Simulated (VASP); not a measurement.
# CuS (Fm-3m) in VASP: further runs, part 2 of 2

VASP 6.6.1. Earlier steps stand in the parts before.

### Step 3. Single point, PBEsol

This run uses another cell than the first one, of 14.52 Å³/atom.

INCAR reads:

```
SYSTEM = CuS
  PREC = Accurate
  ENCUT = 520
  EDIFF = 1E-7
  ISMEAR = 1
  SIGMA = 0.1
  LREAL = .FALSE.
  LASPH = .TRUE.
  NELM = 80
  ALGO = Normal
  ISIF = 2
  LWAVE = .FALSE.
  LCHARG = .FALSE.
  GGA = PS
  NBANDS = 16
```

KPOINTS reads:

```
Automatic mesh
0
G
  10 10 10
  0 0 0
```

POSCAR reads:

```
CuS
1.0
    0.0000000000      2.4399000000      2.4399000000
    2.4399000000      0.0000000000      2.4399000000
    2.4399000000      2.4399000000      0.0000000000
Cu S
1 1
Direct
    0.0000000000      0.0000000000      0.0000000000
    0.5000000000      0.5000000000      0.5000000000
```

Potentials or basis: VASP PAW PBE potentials, release 64 (Cu, S).

Launch:

```console
$ cat potpaw_PBE.64/Cu/POTCAR potpaw_PBE.64/S/POTCAR > POTCAR
$ mpirun -np 1 vasp_std > vasp.out
```

OUTCAR:

```text
SYSTEM = CuS
   PREC = Accurate
   ENCUT = 520
   EDIFF = 1E-7
   ISMEAR = 1
   LREAL = .FALSE.
   LASPH = .TRUE.
   NELM = 80
   ISIF = 2
   GGA = PS

 ion  position               nearest neighbor table
   1  0.000  0.000  0.000-   2 2.44   2 2.44   2 2.44   2 2.44   2 2.44   2 2.44
   2  0.500  0.500  0.500-   1 2.44   1 2.44   1 2.44   1 2.44   1 2.44   1 2.44

  LATTYP: Found a face centered cubic cell.
 ALAT       =     4.8798000000

  Lattice vectors:

 A1 = (   0.0000000000,   2.4399000000,   2.4399000000)
 A2 = (   2.4399000000,   0.0000000000,   2.4399000000)
 A3 = (   2.4399000000,   2.4399000000,   0.0000000000)

Analysis of symmetry for initial positions (statically):
=====================================================================
 Subroutine PRICEL returns:
 Original cell was already a primitive cell.

 Routine SETGRP: Setting up the symmetry group for a
 face centered cubic supercell.

 Subroutine GETGRP returns: Found 48 space group operations
 (whereof 48 operations were pure point group operations)
 out of a pool of 48 trial point group operations.

The static configuration has the point symmetry O_h .

Analysis of symmetry for dynamics (positions and initial velocities):
=====================================================================
 Subroutine PRICEL returns:
 Original cell was already a primitive cell.

 Routine SETGRP: Setting up the symmetry group for a
 face centered cubic supercell.

 Subroutine GETGRP returns: Found 48 space group operations
 (whereof 48 operations were pure point group operations)
 out of a pool of 48 trial point group operations.

The dynamic configuration has the point symmetry O_h .

 Subroutine INISYM returns: Found 48 space group operations
 (whereof 48 operations are pure point group operations),
 and found     1 'primitive' translations

----------------------------------------------------------------------------------------

                                     Primitive cell

  volume of cell :      29.0500

  direct lattice vectors                    reciprocal lattice vectors
     0.000000000  2.439900000  2.439900000    -0.204926431  0.204926431  0.204926431
     2.439900000  0.000000000  2.439900000     0.204926431 -0.204926431  0.204926431
     2.439900000  2.439900000  0.000000000     0.204926431  0.204926431 -0.204926431

  length of vectors
     3.450539671  3.450539671  3.450539671     0.354942991  0.354942991  0.354942991

  position of ions in fractional coordinates (direct lattice)
     0.000000000  0.000000000  0.000000000
     0.500000000  0.500000000  0.500000000

  ion indices of the primitive-cell ions
   primitive index   ion index
                 1           1
                 2           2

----------------------------------------------------------------------------------------

 KPOINTS: Automatic mesh

Automatic generation of k-mesh.
 Grid dimensions read from file:
 generate k-points for:   10   10   10

 Generating k-lattice:

  Cartesian coordinates                     Fractional coordinates (reciprocal lattice)
    -0.020492643  0.020492643  0.020492643     0.100000000  0.000000000  0.000000000
     0.020492643 -0.020492643  0.020492643     0.000000000  0.100000000  0.000000000
     0.020492643  0.020492643 -0.020492643     0.000000000  0.000000000  0.100000000

  Length of vectors
     0.035494299  0.035494299  0.035494299

  Shift w.r.t. Gamma in fractional coordinates (k-lattice)
     0.000000000  0.000000000  0.000000000

 Subroutine IBZKPT returns following result:
 ===========================================

 Found     47 irreducible k-points:

 Following reciprocal coordinates:
            Coordinates               Weight
  0.000000  0.000000  0.000000      1.000000
  0.100000  0.000000  0.000000      8.000000
  0.200000  0.000000  0.000000      8.000000
  0.300000  0.000000  0.000000      8.000000
  0.400000  0.000000  0.000000      8.000000
  0.500000  0.000000  0.000000      4.000000
[... 16 lines left out ...]
  0.300000  0.300000  0.000000      6.000000
  0.400000  0.300000  0.000000     24.000000
 [... further k-points ...]
   k-points           NKPTS =     47   k-points in BZ     NKDIM =     47   number of bands    NBANDS=     16
   number of dos      NEDOS =    301   number of ions     NIONS =      2
   total plane-waves  NPLWV =  21952
   dimension x,y,z NGX =    28 NGY =   28 NGZ =   28
   dimension x,y,z NGXF=    56 NGYF=   56 NGZF=   56
   ions per type =               1   1
   NGX,Y,Z   is equivalent  to a cutoff of  13.49, 13.49, 13.49 a.u.
   NGXF,Y,Z  is equivalent  to a cutoff of  26.98, 26.98, 26.98 a.u.
 SYSTEM =  CuS
   PREC   = accura    normal or accurate (medium, high low for compatibility)
   ISTART =      0    job   : 0-new  1-cont  2-samecut
   ICHARG =      2    charge: 1-file 2-atom 10-const
   ISPIN  =      1    spin polarized calculation?
   LNONCOLLINEAR =      F non collinear calculations
   LSORBIT =      F    spin-orbit coupling
   LASPH  =      T    aspherical Exc in radial PAW
   ENCUT  =  520.0 eV  38.22 Ry    6.18 a.u.   6.42  6.42  6.42*2*pi/ulx,y,z
   NELM   =     80;   NELMIN=  2; NELMDL= -5     # of ELM steps
   EDIFF  = 0.1E-06   stopping-criterion for ELM
   LREAL  =      F    real-space projection
   EDIFFG = 0.1E-05   stopping-criterion for IOM
   NSW    =      0    number of steps for IOM
   IBRION =     -1    ionic relax: 0-MD 1-quasi-New 2-CG
   NFREE  =      0    steps in history (QN), initial steepest desc. (CG)
   ISIF   =      2    stress and relaxation
   ISYM   =      2    0-nonsym 1-usesym 2-fastsym
   POTIM  = 0.5000    time-step for ionic-motion
   TEBEG  =    0.0;   TEEND  =   0.0 temperature during run
   PSTRESS=    0.0 pullay stress
   NELECT =      17.0000    total number of electrons
   NUPDOWN=      -1.0000    fix difference up-down
   EMIN   =  10.00;   EMAX   =-10.00  energy-range for DOS
   EFERMI =   0.00;   METHOD = LEGACY
   ISMEAR =     1;   SIGMA  =   0.10  broadening in eV -4-tet -1-fermi 0-gaus
   EFERMI_NEDOS =   21; number of points for ismear=-14 and -15
   IALGO  =     38    algorithm
   IMIX   =      4    mixing-type and parameters
     AMIX     =   0.40;   BMIX     =  1.00
     AMIX_MAG =   1.60;   BMIX_MAG =  1.00
  volume/ion in A,a.u.               =      14.52        98.02
  Fermi-wavevector in a.u.,A,eV,Ry     =   1.369333  2.587664 25.511920  1.875073
  Thomas-Fermi vector in A             =   2.495218
   LORBIT       =      0    0 simple, 1 ext, 2 COOP (PROOUT), +10 PAW based schemes
   GGA     = PS    functional components
   LHFCALC =     F    Hartree Fock is set to
   AEXX    =    0.0000 exact exchange contribution
   IVDW    =     0    specifies the selected vdW correction
   LEPSILON=     F    determine dielectric tensor
   LRPA    =     F    only Hartree local field effects (RPA)
 non-spin polarized calculation
 Methfessel and Paxton  Order N= 1 SIGMA  =   0.10
  energy-cutoff  :      520.00
  volume of cell :       29.05
 maximum number of plane-waves:       801
 NGX is ok and might be reduce to    28
   NGX = 13   NGY = 13   NGZ = 13

 number of electron      16.9999986 magnetization

 Free energy of the ion-electron system (eV)
  ---------------------------------------------------
  ext. energy  EPLUGINS =         0.00000000
  ---------------------------------------------------
  free energy    TOTEN  =        -8.98845384 eV

  energy without entropy =       -8.98884226  energy(sigma->0) =       -8.98858331

 E-fermi :   6.7882     XC(G=0): -11.5896

 val. band max:        6.7816569376   @ k =  -0.1000   0.1000   0.0000
 cond. band min:       6.8371496176   @ k =  -0.4000   0.1000   0.0000
 fundamental gap:      0.0554926800
 Fermi energy:         6.7882215998

 k-point     1 :       0.0000    0.0000    0.0000
  band No.  band energies     occupation
      1      -8.0382      2.00000
      2       3.7919      2.00000
      3       3.7919      2.00000
      4       3.8417      2.00000
      5       3.8417      2.00000
      6       3.8417      2.00000
[... 8 lines left out ...]
     15      19.9130      0.00000
     16      19.9130      0.00000
[... 419 lines left out ...]
 k-point    24 :       0.4000    0.3000    0.0000
  band No.  band energies     occupation
      1      -6.3085      2.00000
      2       1.0415      2.00000
      3       3.0159      2.00000
      4       3.3295      2.00000
      5       3.8245      2.00000
      6       4.1715      2.00000
[... 8 lines left out ...]
     15      22.0780      0.00000
     16      24.6665      0.00000

 [... further k-points ...]

------------------------ aborting loop because EDIFF is reached ----------------------------------------

  FORCE on cell =-STRESS in cart. coord.  units (eV):
  Direction    XX          YY          ZZ          XY          YZ          ZX
  --------------------------------------------------------------------------------------
  -------------------------------------------------------------------------------------
  Total       -0.9213004     -0.9213004     -0.9213004     -0.0000000     -0.0000000     -0.0000000
  in kB      -50.8119362    -50.8119362    -50.8119362     -0.0000000     -0.0000000     -0.0000000
  external PRESSURE =     -50.8119362 kB  Pullay stress =       0.0000000 kB

 VOLUME and BASIS-vectors are now :
 -----------------------------------------------------------------------------
  energy-cutoff  :      520.00
  volume of cell :       29.05
      direct lattice vectors                 reciprocal lattice vectors
     0.000000000  2.439900000  2.439900000    -0.204926431  0.204926431  0.204926431
     2.439900000  0.000000000  2.439900000     0.204926431 -0.204926431  0.204926431
     2.439900000  2.439900000  0.000000000     0.204926431  0.204926431 -0.204926431

 POSITION                                       TOTAL-FORCE (eV/Angst)
 -----------------------------------------------------------------------------------
      0.00000      0.00000      0.00000        -0.000000     -0.000000     -0.000000
      2.43990      2.43990      2.43990         0.000000      0.000000      0.000000
 -----------------------------------------------------------------------------------
    total drift:                               -0.000000      0.000000      0.000000

  FREE ENERGIE OF THE ION-ELECTRON SYSTEM (eV)
  ---------------------------------------------------
  free  energy   TOTEN  =        -8.9884538352 eV

  energy  without entropy=       -8.9888422616  energy(sigma->0) =       -8.98858331
```

stdout:

```text
POSCAR found type information on POSCAR CuS
 POSCAR found :  2 types and       2 ions
 scaLAPACK will be used
 -----------------------------------------------------------------------------
|                                                                             |
|                                                                             |
|     You enforced a specific xc type in the INCAR file but a different       |
|     I HOPE YOU KNOW WHAT YOU ARE DOING!                                     |
|                                                                             |
 -----------------------------------------------------------------------------

 LDA part: xc-table for (Slater+PW92), standard interpolation
 POSCAR, INCAR and KPOINTS ok, starting setup
 FFT: planning ... GRIDC
 FFT: planning ... GRID_SOFT
 FFT: planning ... GRID
 WAVECAR not read
 entering main loop
```

It took 50 s on 1 thread of Intel Xeon 8259CL, shared host; peak memory 0.16 GiB.

What came out:

- Free energy: -8.9885 eV
- Pressure: -5.1 GPa
- Band gap on the k mesh: zero (an odd number of electrons rules out a gap without spin polarisation)

Caveat: the cell stands under tension; the PAW data sets were made with another functional, which shifts forces and pressure a little.

### Step 4. Single point, PBEsol

This run uses another cell than the first one, of 14.91 Å³/atom.

INCAR reads:

```
SYSTEM = CuS
ALGO = Normal ; EDIFF = 1E-7
ENCUT = 520 ; GGA = PS
ISIF = 2 ; ISMEAR = 1
LASPH = .TRUE. ; LCHARG = .TRUE.
LELF = .TRUE. ; LREAL = .FALSE.
LVHAR = .TRUE. ; LWAVE = .FALSE.
NBANDS = 16 ; NELM = 60
PREC = Accurate ; SIGMA = 0.1
```

KPOINTS reads:

```
k-points
0
G
  10 10 10
  0 0 0
```

POSCAR reads:

```
CuS
1.0
    0.0000000000      2.4613980240      2.4613980240
    2.4613980240      0.0000000000      2.4613980240
    2.4613980240      2.4613980240      0.0000000000
Cu S
1 1
Direct
    0.0000000000      0.0000000000      0.0000000000
    0.5000000000      0.5000000000      0.5000000000
```

Launch:

```console
$ cat potpaw_PBE.64/Cu/POTCAR potpaw_PBE.64/S/POTCAR > POTCAR
$ mpirun -np 1 vasp_std > vasp.out
```

It took 52 s on 1 thread of Intel Xeon 8259CL, shared host; peak memory 0.17 GiB.

It converged, with:

* Free energy: -8.9582 eV
* Pressure: -7.5 GPa
* Band gap on the k mesh: zero (an odd number of electrons rules out a gap without spin polarisation)

Levels at points of the mesh, in eV from the Fermi level:
```
           k point  band 5  band 6  band 7  band 8  band 9  band 10  band 11  band 12  band 13  band 14
(0.00, 0.00, 0.00)   -2.83   -2.83   -0.81   -0.81   -0.81     3.44     9.65     9.65     9.65    12.76
(0.50, 0.00, 0.00)   -2.43   -2.43   -2.13    0.98    0.98     4.19     6.29     6.29     9.82    14.24
(0.50, 0.50, 0.00)   -2.83   -2.69   -2.31   -2.31   -1.97     1.14     6.05    12.88    14.13    14.13
```

Caveat: the cell stands under tension; the PAW data sets were made with another functional, which shifts forces and pressure a little.

### Step 5. Overview

| cell | gap on the mesh (eV) | pressure (GPa) |
| --- | --- | --- |
| a = 3.420 Å, angles 60.0°, 2 atoms | none | -2.2 |
| a = 3.451 Å, angles 60.0°, 2 atoms | none | -5.1 |
| a = 3.481 Å, angles 60.0°, 2 atoms | none | -7.5 |

Alike in all rows: task single point; level PBEsol; potentials or basis VASP PAW PBE potentials, release 64 (Cu, S); no spin polarisation; k mesh 10 × 10 × 10; cutoff (eV) 520; smearing methfessel-paxton 0.1 eV.

Caveats: the PAW data sets were made with another functional, which shifts forces and pressure a little; the cell stands under tension (at least some runs).

Total energies depend on the potentials used, so only differences within one code and one set of settings carry meaning.

The gap in the log of VASP goes by the Fermi energy; the results here count the filled bands.